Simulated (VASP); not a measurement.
# ZrTiB4 (P6/mmm) in VASP: further runs, part 2 of 2

VASP 6.6.1.

## Step 4: Relaxation of cell and atoms, PBEsol+D3(BJ), target pressure 20 GPa, at which the enthalpy is minimised

INCAR reads:

```
SYSTEM = ZrTiB4
  ALGO = Normal
  EDIFF = 1E-6
  EDIFFG = -0.01
  ENCUT = 600
  GGA = PS
  IBRION = 2
  ISIF = 3
  ISMEAR = 1
  IVDW = 12
  LASPH = .True.
  LCHARG = .False.
  LREAL = .False.
  LWAVE = .False.
  NELM = 60
  NSW = 80
  PREC = Accurate
  PSTRESS = 200.0
  SIGMA = 0.15
```

KPOINTS reads:

```
k-points
0
Gamma
  9 9 4
  0 0 0
```

POSCAR reads:

```
ZrTiB4
1.0
    3.0971246900      0.0000000000      0.0000000000
   -1.5485623500      2.6821886600      0.0000000000
    0.0000000000      0.0000000000      6.7945002500
Zr Ti B
1 1 4
Direct
    0.0000000000      0.0000000000      0.5000000000
    0.0000000000      0.0000000000      0.0000000000
    0.3333333333      0.6666666667      0.7664294100
    0.3333333333      0.6666666667      0.2335705900
    0.6666666667      0.3333333333      0.7664294100
    0.6666666667      0.3333333333      0.2335705900
```

Potentials or basis: VASP PAW PBE potentials, release 64 (Zr_sv, Ti_sv, B).

Started as:

```console
> cat potpaw_PBE.64/Zr_sv/POTCAR potpaw_PBE.64/Ti_sv/POTCAR potpaw_PBE.64/B/POTCAR > POTCAR
> mpirun -np 1 vasp_std > vasp.out
```

OUTCAR:

```text
SYSTEM = ZrTiB4
   EDIFF = 1E-6
   EDIFFG = -0.01
   ENCUT = 600
   GGA = PS
   IBRION = 2
   ISIF = 3
   ISMEAR = 1
   IVDW = 12
   LASPH = .True.
   LREAL = .False.
   NELM = 60
   NSW = 80
   PREC = Accurate
   PSTRESS = 200.0
 IVDW          = 12

 ion  position               nearest neighbor table
   1  0.000  0.000  0.500-   5 2.54   6 2.54   3 2.54   4 2.54   5 2.54   6 2.54   3 2.54   4 2.54
                             3 2.54   4 2.54   5 2.54   6 2.54   2 3.40   2 3.40
   2  0.000  0.000  0.000-   5 2.39   6 2.39   3 2.39   4 2.39   5 2.39   6 2.39   3 2.39   4 2.39
                             3 2.39   4 2.39   5 2.39   6 2.39   1 3.40   1 3.40
   3  0.333  0.667  0.766-   5 1.79   5 1.79   5 1.79   2 2.39   2 2.39   2 2.39   1 2.54   1 2.54
                             1 2.54
   4  0.333  0.667  0.234-   6 1.79   6 1.79   6 1.79   2 2.39   2 2.39   2 2.39   1 2.54   1 2.54
                             1 2.54
   5  0.667  0.333  0.766-   3 1.79   3 1.79   3 1.79   2 2.39   2 2.39   2 2.39   1 2.54   1 2.54
                             1 2.54
   6  0.667  0.333  0.234-   4 1.79   4 1.79   4 1.79   2 2.39   2 2.39   2 2.39   1 2.54   1 2.54
                             1 2.54

  LATTYP: Found a hexagonal cell.
 ALAT       =     3.0971246900
 C/A-ratio  =     2.1938090746

  Lattice vectors:

 A1 = (   3.0971246900,   0.0000000000,   0.0000000000)
 A2 = (  -1.5485623500,   2.6821886600,   0.0000000000)
 A3 = (   0.0000000000,   0.0000000000,   6.7945002500)

Analysis of symmetry for initial positions (statically):
=====================================================================
 Subroutine PRICEL returns:
 Original cell was already a primitive cell.

 Routine SETGRP: Setting up the symmetry group for a
 hexagonal supercell.

 Subroutine GETGRP returns: Found 24 space group operations
 (whereof 24 operations were pure point group operations)
 out of a pool of 24 trial point group operations.

The static configuration has the point symmetry D_6h.

Analysis of symmetry for dynamics (positions and initial velocities):
=====================================================================
 Subroutine PRICEL returns:
 Original cell was already a primitive cell.

 Routine SETGRP: Setting up the symmetry group for a
 hexagonal supercell.

 Subroutine GETGRP returns: Found 24 space group operations
 (whereof 24 operations were pure point group operations)
 out of a pool of 24 trial point group operations.

The dynamic configuration has the point symmetry D_6h.

 Subroutine INISYM returns: Found 24 space group operations
 (whereof 24 operations are pure point group operations),
 and found     1 'primitive' translations

----------------------------------------------------------------------------------------

                                     Primitive cell

  volume of cell :      56.4424

  direct lattice vectors                    reciprocal lattice vectors
     3.097124690  0.000000000  0.000000000     0.322880123  0.186414926  0.000000000
    -1.548562350  2.682188660  0.000000000     0.000000000  0.372829852  0.000000000
     0.000000000  0.000000000  6.794500250     0.000000000  0.000000000  0.147177859

  length of vectors
     3.097124690  3.097124692  6.794500250     0.372829852  0.372829852  0.147177859

  position of ions in fractional coordinates (direct lattice)
     0.000000000  0.000000000  0.500000000
     0.000000000  0.000000000  0.000000000
     0.333333333  0.666666667  0.766429410
     0.333333333  0.666666667  0.233570590
     0.666666667  0.333333333  0.766429410
     0.666666667  0.333333333  0.233570590
[... 29 lines left out ...]
     0.000000000  0.000000000  0.000000000

 Subroutine IBZKPT returns following result:
 ===========================================

 Found     36 irreducible k-points:

 Following reciprocal coordinates:
            Coordinates               Weight
  0.000000  0.000000  0.000000      1.000000
  0.111111  0.000000  0.000000      6.000000
  0.222222  0.000000  0.000000      6.000000
  0.333333  0.000000  0.000000      6.000000
  0.444444  0.000000  0.000000      6.000000
  0.111111  0.111111  0.000000      6.000000
[... 16 lines left out ...]
  0.333333  0.222222  0.250000     24.000000
  0.333333  0.333333  0.250000      4.000000
 [... further k-points ...]
   k-points           NKPTS =     36   k-points in BZ     NKDIM =     36   number of bands    NBANDS=     22
   number of dos      NEDOS =    301   number of ions     NIONS =      6
   total plane-waves  NPLWV =  42336
   dimension x,y,z NGX =    28 NGY =   28 NGZ =   54
   dimension x,y,z NGXF=    56 NGYF=   56 NGZF=  108
   ions per type =               1   1   4
   NGX,Y,Z   is equivalent  to a cutoff of  15.03, 15.03, 13.21 a.u.
   NGXF,Y,Z  is equivalent  to a cutoff of  30.06, 30.06, 26.43 a.u.
 SYSTEM =  ZrTiB4
   PREC   = accura    normal or accurate (medium, high low for compatibility)
   ISTART =      0    job   : 0-new  1-cont  2-samecut
   ICHARG =      2    charge: 1-file 2-atom 10-const
   ISPIN  =      1    spin polarized calculation?
   LNONCOLLINEAR =      F non collinear calculations
   LSORBIT =      F    spin-orbit coupling
   LASPH  =      T    aspherical Exc in radial PAW
   ENCUT  =  600.0 eV  44.10 Ry    6.64 a.u.   6.19  6.19 13.57*2*pi/ulx,y,z
   NELM   =     60;   NELMIN=  2; NELMDL= -5     # of ELM steps
   EDIFF  = 0.1E-05   stopping-criterion for ELM
   LREAL  =      F    real-space projection
   EDIFFG = -.1E-01   stopping-criterion for IOM
   NSW    =     80    number of steps for IOM
   IBRION =      2    ionic relax: 0-MD 1-quasi-New 2-CG
   NFREE  =      1    steps in history (QN), initial steepest desc. (CG)
   ISIF   =      3    stress and relaxation
   ISYM   =      2    0-nonsym 1-usesym 2-fastsym
   POTIM  = 0.5000    time-step for ionic-motion
   TEBEG  =    0.0;   TEEND  =   0.0 temperature during run
   PSTRESS=  200.0 pullay stress
   NELECT =      36.0000    total number of electrons
   NUPDOWN=      -1.0000    fix difference up-down
   EMIN   =  10.00;   EMAX   =-10.00  energy-range for DOS
   EFERMI =   0.00;   METHOD = LEGACY
   ISMEAR =     1;   SIGMA  =   0.15  broadening in eV -4-tet -1-fermi 0-gaus
   EFERMI_NEDOS =   21; number of points for ismear=-14 and -15
   IALGO  =     38    algorithm
   IMIX   =      4    mixing-type and parameters
     AMIX     =   0.40;   BMIX     =  1.00
     AMIX_MAG =   1.60;   BMIX_MAG =  1.00
  volume/ion in A,a.u.               =       9.41        63.48
  Fermi-wavevector in a.u.,A,eV,Ry     =   1.409204  2.663009 27.019204  1.985855
  Thomas-Fermi vector in A             =   2.531284
   LORBIT       =      0    0 simple, 1 ext, 2 COOP (PROOUT), +10 PAW based schemes
   GGA     = PS    functional components
   LHFCALC =     F    Hartree Fock is set to
   AEXX    =    0.0000 exact exchange contribution
   IVDW    =    12    specifies the selected vdW correction
   LEPSILON=     F    determine dielectric tensor
   LRPA    =     F    only Hartree local field effects (RPA)
 conjugate gradient relaxation of ions
 non-spin polarized calculation
 Methfessel and Paxton  Order N= 1 SIGMA  =   0.15
  energy-cutoff  :      600.00
  volume of cell :       56.44
 maximum number of plane-waves:      1911
 NGX is ok and might be reduce to    28
   NGX = 13   NGY = 13   NGZ = 27

--------------------------------------- Ionic step        1  -------------------------------------------

 number of electron      35.9999999 magnetization

 Free energy of the ion-electron system (eV)
  ---------------------------------------------------
  ext. energy  EPLUGINS =         0.00000000
  ---------------------------------------------------
  free energy    TOTEN  =       -52.05897728 eV

  energy without entropy =      -52.05784245  energy(sigma->0) =      -52.05859901

------------------------ aborting loop because EDIFF is reached ----------------------------------------

 Edisp (eV)   -2.19562

 E8    (eV) :    -1.4411
[... 125 lines left out ...]
  energy  without entropy=      -54.1658416471  energy(sigma->0) =      -54.16639344

  enthalpy is  TOTEN    =       -47.8225560671 eV   P V=        6.3441132695

[... ionic steps 4 to 8 ...]

--------------------------------------- Ionic step        9  -------------------------------------------

 number of electron      36.0000003 magnetization

------------------------ aborting loop because EDIFF is reached ----------------------------------------
[... 87 lines left out ...]
--------------------------------------- Ionic step       11  -------------------------------------------

 number of electron      36.0000003 magnetization

 Free energy of the ion-electron system (eV)
  ---------------------------------------------------
  ext. energy  EPLUGINS =         0.00000000
  ---------------------------------------------------
  free energy    TOTEN  =       -51.68643531 eV

  energy without entropy =      -51.68645158  energy(sigma->0) =      -51.68644073

 E-fermi :  11.4014     XC(G=0): -13.2242

 val. band max:       11.3960341127   @ k =   0.1111   0.1111   0.5000
 cond. band min:      11.4340241502   @ k =   0.1111   0.1111   0.5000
 fundamental gap:      0.0379900376
 Fermi energy:        11.4014090063

 k-point     1 :       0.0000    0.0000    0.0000
  band No.  band energies     occupation
      1     -45.0332      2.00000
      2     -36.6315      2.00000
      3     -21.6584      2.00000
      4     -21.1904      2.00000
      5     -21.1904      2.00000
      6     -15.2710      2.00000
[... 589 lines left out ...]
     21      13.7439     -0.00000
     22      15.8433      0.00000

 [... further k-points ...]

------------------------ aborting loop because EDIFF is reached ----------------------------------------

 Edisp (eV)   -2.45689

 E8    (eV) :    -1.6131
[... 33 lines left out ...]
  energy  without entropy=      -54.1433441445  energy(sigma->0) =      -54.14333330

  enthalpy is  TOTEN    =       -47.8345473269 eV   P V=        6.3087805497

 reached required accuracy - stopping structural energy minimisation
```

It took 7.4 min on 1 thread of Intel Xeon 6975P-C, shared host; peak memory 0.26 GiB.

Results:

```
Free energy                                            : -54.1433 eV
Relaxed volume                                         : 8.42 Å³/atom
Relaxed cell                                           : a = 3.004 Å, b = 3.004 Å, c = 6.468 Å, α = 90.00°, β = 90.00°, γ = 120.00°
Space group after relaxing (to 0.05 Å)                 : P6/mmm (No. 191)
Energy change on relaxing (the enthalpy is what falls) : +18.5 meV/atom
Ionic steps                                            : 11
Pressure after relaxing                                : 20.0 GPa
Largest force after relaxing                           : 0.006 eV/Å
Band gap on the k mesh                                 : zero (band 18 reaches 11.83 eV, above the bottom of band 19 at 11.29 eV)
Dispersion energy per atom                             : -0.409 eV
```

Forces on the atoms (eV/Å):
```
Zr   0.000  0.000  0.000
Ti   0.000  0.000  0.000
B    0.000  0.000  0.006
B    0.000  0.000 -0.006
B    0.000  0.000  0.006
B    0.000  0.000 -0.006
```

The path:
```
step  energy change (eV)  largest force (eV/Å)  pressure (GPa)  volume (Å³)
   1              0.0000                0.0213          -10.77        56.44
   2              2.6564                0.3220           95.70        42.93
   3              0.0879                0.0672           18.45        50.82
   4              0.1132                0.0716           19.88        50.61
   5              0.1274                0.0740           20.65        50.50
   6              0.1235                0.0276           20.66        50.44
   7              0.1241                0.0237           20.68        50.44
   8              0.0949                0.0052           19.08        50.67
   9              0.1110                0.0154           19.96        50.54
  10              0.1108                0.0147           19.95        50.54
  11              0.1113                0.0064           19.98        50.54
```

Final structure:
```yaml
crystal:
  lattice:
    - [3.00384, 0.00000, 0.00000]
    - [-1.50192, 2.60140, 0.00000]
    - [0.00000, 0.00000, 6.46758]
  atoms:
    - { symbol: Zr, position: [0.00000, 0.00000, 0.50000] }
    - { symbol: Ti, position: [0.00000, 0.00000, 0.00000] }
    - { symbol: B, position: [0.33333, 0.66667, 0.76706] }
    - { symbol: B, position: [0.33333, 0.66667, 0.23294] }
    - { symbol: B, position: [0.66667, 0.33333, 0.76706] }
    - { symbol: B, position: [0.66667, 0.33333, 0.23294] }
```

Caveat: the cell is relaxed towards a set pressure, so the enthalpy falls and the energy may rise; the PAW data sets were made with another functional, which shifts forces and pressure a little; pairwise dispersion overbinds metals, which lowers pressure and volume.

## Step 5: Overview

```tsv
cell	gap on the mesh (eV)	pressure (GPa)	largest force (eV/Å)
relaxed to 5 GPa	none	5.2	0.01
relaxed to 10 GPa	none	10.0	0.01
relaxed to 20 GPa	none	20.0	0.01
```

Alike in all rows: task relaxation of cell and atoms; level PBEsol+D3(BJ); potentials or basis VASP PAW PBE potentials, release 64 (Zr_sv, Ti_sv, B); no spin polarisation; k mesh 9 × 9 × 4; cutoff (eV) 600; smearing methfessel-paxton 0.15 eV.

Caveats: the cell is relaxed towards a set pressure, so the enthalpy falls and the energy may rise; the PAW data sets were made with another functional, which shifts forces and pressure a little; pairwise dispersion overbinds metals, which lowers pressure and volume.

Absolute energies hang on the potentials; compare differences alone.
